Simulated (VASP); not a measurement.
# HfOs (Pm-3m) in VASP: a series of runs, part 2 of 2

VASP 6.6.1. Earlier steps stand in the parts before.

### 4 Relaxation of cell and atoms, PBEsol, target pressure 15 GPa, at which the enthalpy is minimised

The input, INCAR:

```
PREC = Accurate ; ENCUT = 600
EDIFF = 1E-7 ; ISMEAR = -1
SIGMA = 0.1 ; LREAL = F
LASPH = T ; NELM = 120
ALGO = Normal ; ISIF = 3
LWAVE = F ; LCHARG = F
GGA = PS ; IBRION = 2
NSW = 100 ; EDIFFG = -0.002
PSTRESS = 150.0 ; GGA_COMPAT = F
NELMIN = 4
```

The input, KPOINTS:

```
regular mesh
0
Gamma
  14 14 14
```

The input, POSCAR:

```
HfOs
1.0
    3.2240016841      0.0000000000      0.0000000000
    0.0000000000      3.2240016841      0.0000000000
    0.0000000000      0.0000000000      3.2240016841
Hf Os
1 1
Direct
    0.0000000000      0.0000000000      0.0000000000
    0.5000000000      0.5000000000      0.5000000000
```

Started as:

```sh
$ cat potpaw_PBE.64/Hf_pv/POTCAR potpaw_PBE.64/Os/POTCAR > POTCAR
$ mpirun -np 1 vasp_std > vasp.out
```

Wall time 1.8 min (1 thread of Intel Xeon 6975P-C (Granite Rapids), shared host); peak memory 0.23 GiB.

The run converged. Its results:

- Free energy: -24.0722 eV
- Relaxed volume: 15.81 Å³/atom
- Relaxed cell: a = 3.162 Å, b = 3.162 Å, c = 3.162 Å, α = 90.00°, β = 90.00°, γ = 90.00°
- Space group after relaxing (to 0.05 Å): Pm-3m (No. 221)
- Energy change on relaxing (the enthalpy is what falls): +39.2 meV/atom
- Ionic steps: 7
- Pressure after relaxing: 15.0 GPa
- Band gap on the k mesh: zero (band 9 reaches 8.54 eV, above the bottom of band 10 at 6.93 eV)

The path:
| step | energy change (eV) | largest force (eV/Å) | pressure (GPa) | volume (Å³) |
| --- | --- | --- | --- | --- |
| 1 | 0.0000 | 0.0000 | -0.88 | 33.51 |
| 2 | 1.8803 | 0.0000 | 102.16 | 26.08 |
| 3 | 0.0650 | 0.0000 | 13.55 | 31.77 |
| 4 | 0.0756 | 0.0000 | 14.71 | 31.65 |
| 5 | 0.0790 | 0.0000 | 15.06 | 31.62 |
| 6 | 0.0770 | 0.0000 | 14.86 | 31.64 |
| 7 | 0.0784 | 0.0000 | 15.00 | 31.62 |

Final structure:
```
Hf Os
1.0
     3.16233    0.00000    0.00000
     0.00000    3.16233    0.00000
     0.00000    0.00000    3.16233
Hf Os
1 1
Direct
  0.00000 0.00000 0.00000
  0.50000 0.50000 0.50000
```

Levels at points of the mesh, in eV from the Fermi level:
```
           k point  band 7  band 8  band 9  band 10  band 11  band 12
(0.00, 0.00, 0.00)   -1.69   -1.69   -1.69     2.70     2.70     6.63
(0.50, 0.00, 0.00)   -1.85   -1.85   -1.18    -0.67     1.31     1.41
(0.50, 0.50, 0.00)   -3.67    0.66    0.85     1.14     1.14     3.56
(0.50, 0.50, 0.50)   -2.22   -2.22   -2.22     0.78     0.78     4.76
```

Caveat: the cell is relaxed towards a set pressure, so the enthalpy falls and the energy may rise; the PAW data sets were made with another functional, which shifts forces and pressure a little; spin-orbit coupling is left out, which moves the levels of the heavy elements.

### 5 Relaxation of cell and atoms, PBEsol

This run uses another cell than the first one, of 16.99 Å³/atom, 1.014 times its volume.

The input, INCAR:

```
SYSTEM = HfOs
PREC     = Accurate       ! precision mode
ENCUT    = 600            ! plane-wave cutoff, eV
EDIFF    = 1E-7           ! SCF threshold, eV
ISMEAR   = -1             ! smearing method
SIGMA    = 0.1            ! smearing width, eV
LREAL    = .False.        ! projectors in reciprocal space
LASPH    = .True.         ! aspherical terms in the spheres
NELM     = 120            ! most SCF steps
ALGO     = Normal         ! electronic algorithm
ISIF     = 3              ! what is computed and relaxed
LWAVE    = .False.        ! write WAVECAR
LCHARG   = .False.        ! write CHGCAR
GGA      = PS             ! functional
IBRION   = 2              ! ionic algorithm
NSW      = 100            ! ionic steps
EDIFFG   = -0.002         ! ionic threshold
GGA_COMPAT= .False.      
NELMIN   = 4
```

The input, KPOINTS:

```
Automatic mesh
0
Gamma
  14 14 14
  0 0 0
```

The input, POSCAR:

```
HfOs
1.0
    3.2390000000      0.0000000000      0.0000000000
    0.0000000000      3.2390000000      0.0000000000
    0.0000000000      0.0000000000      3.2390000000
Hf Os
1 1
Direct
    0.0000000000      0.0000000000      0.0000000000
    0.5000000000      0.5000000000      0.5000000000
```

Potentials or basis: VASP PAW PBE potentials, release 64 (Hf_pv, Os).

Started as:

```sh
$ cat potpaw_PBE.64/Hf_pv/POTCAR potpaw_PBE.64/Os/POTCAR > POTCAR
$ mpirun -np 1 vasp_std > vasp.out
```

OUTCAR:

```text
SYSTEM = HfOs
   PREC = Accurate
   ENCUT = 600
   EDIFF = 1E-7
   ISMEAR = -1
   LREAL = .False.
   LASPH = .True.
   NELM = 120
   ISIF = 3
   GGA = PS
   IBRION = 2
   NSW = 100
   EDIFFG = -0.002
   NELMIN = 4

 ion  position               nearest neighbor table
   1  0.000  0.000  0.000-   2 2.81   2 2.81   2 2.81   2 2.81   2 2.81   2 2.81   2 2.81   2 2.81

   2  0.500  0.500  0.500-   1 2.81   1 2.81   1 2.81   1 2.81   1 2.81   1 2.81   1 2.81   1 2.81

  LATTYP: Found a simple cubic cell.
 ALAT       =     3.2390000000

  Lattice vectors:

 A1 = (   3.2390000000,   0.0000000000,   0.0000000000)
 A2 = (   0.0000000000,   3.2390000000,   0.0000000000)
 A3 = (   0.0000000000,   0.0000000000,   3.2390000000)

[... 296 lines left out ...]
 cond. band min:       7.1471013578   @ k =   0.5000   0.4286   0.1429
 fundamental gap:      0.0857917388
 Fermi energy:         7.0857253096

 k-point     1 :       0.0000    0.0000    0.0000
  band No.  band energies     occupation
      1     -23.1194      2.00000
      2     -23.1194      2.00000
      3     -23.1194      2.00000
      4      -2.0101      2.00000
      5       1.6634      2.00000
      6       1.6634      2.00000
      7       5.5168      2.00000
      8       5.5168      2.00000
      9       5.5169      2.00000
     10       9.6632      0.00000
     11       9.6632      0.00000
     12      13.3216      0.00000
     13      13.3216      0.00000
[... 354 lines left out ...]
  band No.  band energies     occupation
      1     -23.4461      2.00000
      2     -23.2538      2.00000
      3     -23.0909      2.00000
      4       0.9588      2.00000
      5       2.5675      2.00000
      6       3.8777      2.00000
      7       4.4973      2.00000
      8       5.0615      2.00000
      9       5.3546      2.00000
     10       7.8552      0.00091
     11       8.5505      0.00000
     12       9.8210      0.00000
     13      10.2669      0.00000

 [... further k-points ...]
[... 5 lines left out ...]
  --------------------------------------------------------------------------------------
  -------------------------------------------------------------------------------------
  Total        0.0026461      0.0026461      0.0026461      0.0000000      0.0000000     -0.0000000
  in kB        0.1269747      0.1269747      0.1269747      0.0000000      0.0000000     -0.0000000
  external PRESSURE =       0.1269747 kB  Pullay stress =       0.0000000 kB
[... 17 lines left out ...]
  FREE ENERGIE OF THE ION-ELECTRON SYSTEM (eV)
  ---------------------------------------------------
  free  energy   TOTEN  =       -24.1510643240 eV

  energy  without entropy=      -24.1422821802  energy(sigma->0) =      -24.14667325

 reached required accuracy - stopping structural energy minimisation
```

OSZICAR:

```text
N       E                     dE             d eps       ncg     rms          rms(c)
DAV:   1     0.796666419924E+02    0.79667E+02   -0.10266E+04  3120   0.148E+03
DAV:   2    -0.198616235626E+02   -0.99528E+02   -0.92991E+02  3548   0.364E+02
[... 40 lines left out ...]
   3 F= -.24151062E+02 E0= -.24146673E+02  d E =-.779020E-02
       N       E                     dE             d eps       ncg     rms          rms(c)
DAV:   1    -0.241510738574E+02   -0.11812E-04   -0.22461E-04  3130   0.132E-01    0.602E-02
DAV:   2    -0.241510667711E+02    0.70863E-05   -0.33953E-05  4475   0.516E-02    0.120E-02
DAV:   3    -0.241510648058E+02    0.19654E-05   -0.82409E-06  4450   0.214E-02    0.146E-02
DAV:   4    -0.241510643072E+02    0.49858E-06   -0.20482E-06  3466   0.133E-02    0.632E-03
DAV:   5    -0.241510643240E+02   -0.16848E-07   -0.42247E-08  1625   0.185E-03
   4 F= -.24151064E+02 E0= -.24146673E+02  d E =-.779251E-02
```

CONTCAR:

```text
HfOs
   1.00000000000000
     3.2200699340878138    0.0000000000000000    0.0000000000000000
     0.0000000000000000    3.2200699340878138    0.0000000000000000
    -0.0000000000000000   -0.0000000000000000    3.2200699340878138
  Hf              Os
     1     1
Direct
     0.0000000000000000    0.0000000000000000    0.0000000000000000
     0.5000000000000000    0.5000000000000000    0.5000000000000000

  0.00000000E+00  0.00000000E+00  0.00000000E+00
  0.00000000E+00  0.00000000E+00  0.00000000E+00
```

Run time: 77 s. Hardware: 1 thread of Intel Xeon 6975P-C (Granite Rapids), shared host; peak memory 0.23 GiB.

Results:

- Free energy: -24.1511 eV
- Relaxed volume: 16.69 Å³/atom
- Relaxed cell: a = 3.220 Å, b = 3.220 Å, c = 3.220 Å, α = 90.00°, β = 90.00°, γ = 90.00°
- Space group after relaxing (to 0.05 Å): Pm-3m (No. 221)
- Energy gained by relaxing: 3.9 meV/atom
- Ionic steps: 4
- Pressure after relaxing: 0.0 GPa
- Band gap on the k mesh: zero (band 9 reaches 7.84 eV, above the bottom of band 10 at 6.39 eV)

Step by step:
| step | energy change (eV) | largest force (eV/Å) | pressure (GPa) | volume (Å³) |
| --- | --- | --- | --- | --- |
| 1 | 0.0000 | 0.0000 | -4.15 | 33.98 |
| 2 | 0.0506 | 0.0000 | 12.76 | 31.86 |
| 3 | -0.0078 | 0.0000 | -0.07 | 33.40 |
| 4 | -0.0078 | 0.0000 | 0.01 | 33.39 |

Final structure:
```yaml
crystal:
  lattice:
    - [3.22007, 0.00000, 0.00000]
    - [0.00000, 3.22007, 0.00000]
    - [0.00000, 0.00000, 3.22007]
  atoms:
    - { symbol: Hf, position: [0.00000, 0.00000, 0.00000] }
    - { symbol: Os, position: [0.50000, 0.50000, 0.50000] }
```

Caveat: the PAW data sets were made with another functional, which shifts forces and pressure a little; spin-orbit coupling is left out, which moves the levels of the heavy elements.

### 6 The runs side by side

| cell | gap on the mesh (eV) | pressure (GPa) |
| --- | --- | --- |
| relaxed to 7 GPa from a = 3.224 Å, 2 atoms | none | 7.0 |
| relaxed to 10 GPa from a = 3.224 Å, 2 atoms | none | 10.0 |
| relaxed to 15 GPa from a = 3.224 Å, 2 atoms | none | 15.0 |
| relaxed from a = 3.239 Å, 2 atoms | none | 0.0 |

Alike in all rows: task relaxation of cell and atoms; level PBEsol; potentials or basis VASP PAW PBE potentials, release 64 (Hf_pv, Os); no spin polarisation; k mesh 14 × 14 × 14; cutoff (eV) 600; smearing fermi-dirac 0.1 eV.

Caveats: the PAW data sets were made with another functional, which shifts forces and pressure a little; spin-orbit coupling is left out, which moves the levels of the heavy elements; the cell is relaxed towards a set pressure, so the enthalpy falls and the energy may rise (some runs).

Absolute energies hang on the potentials; compare differences alone.
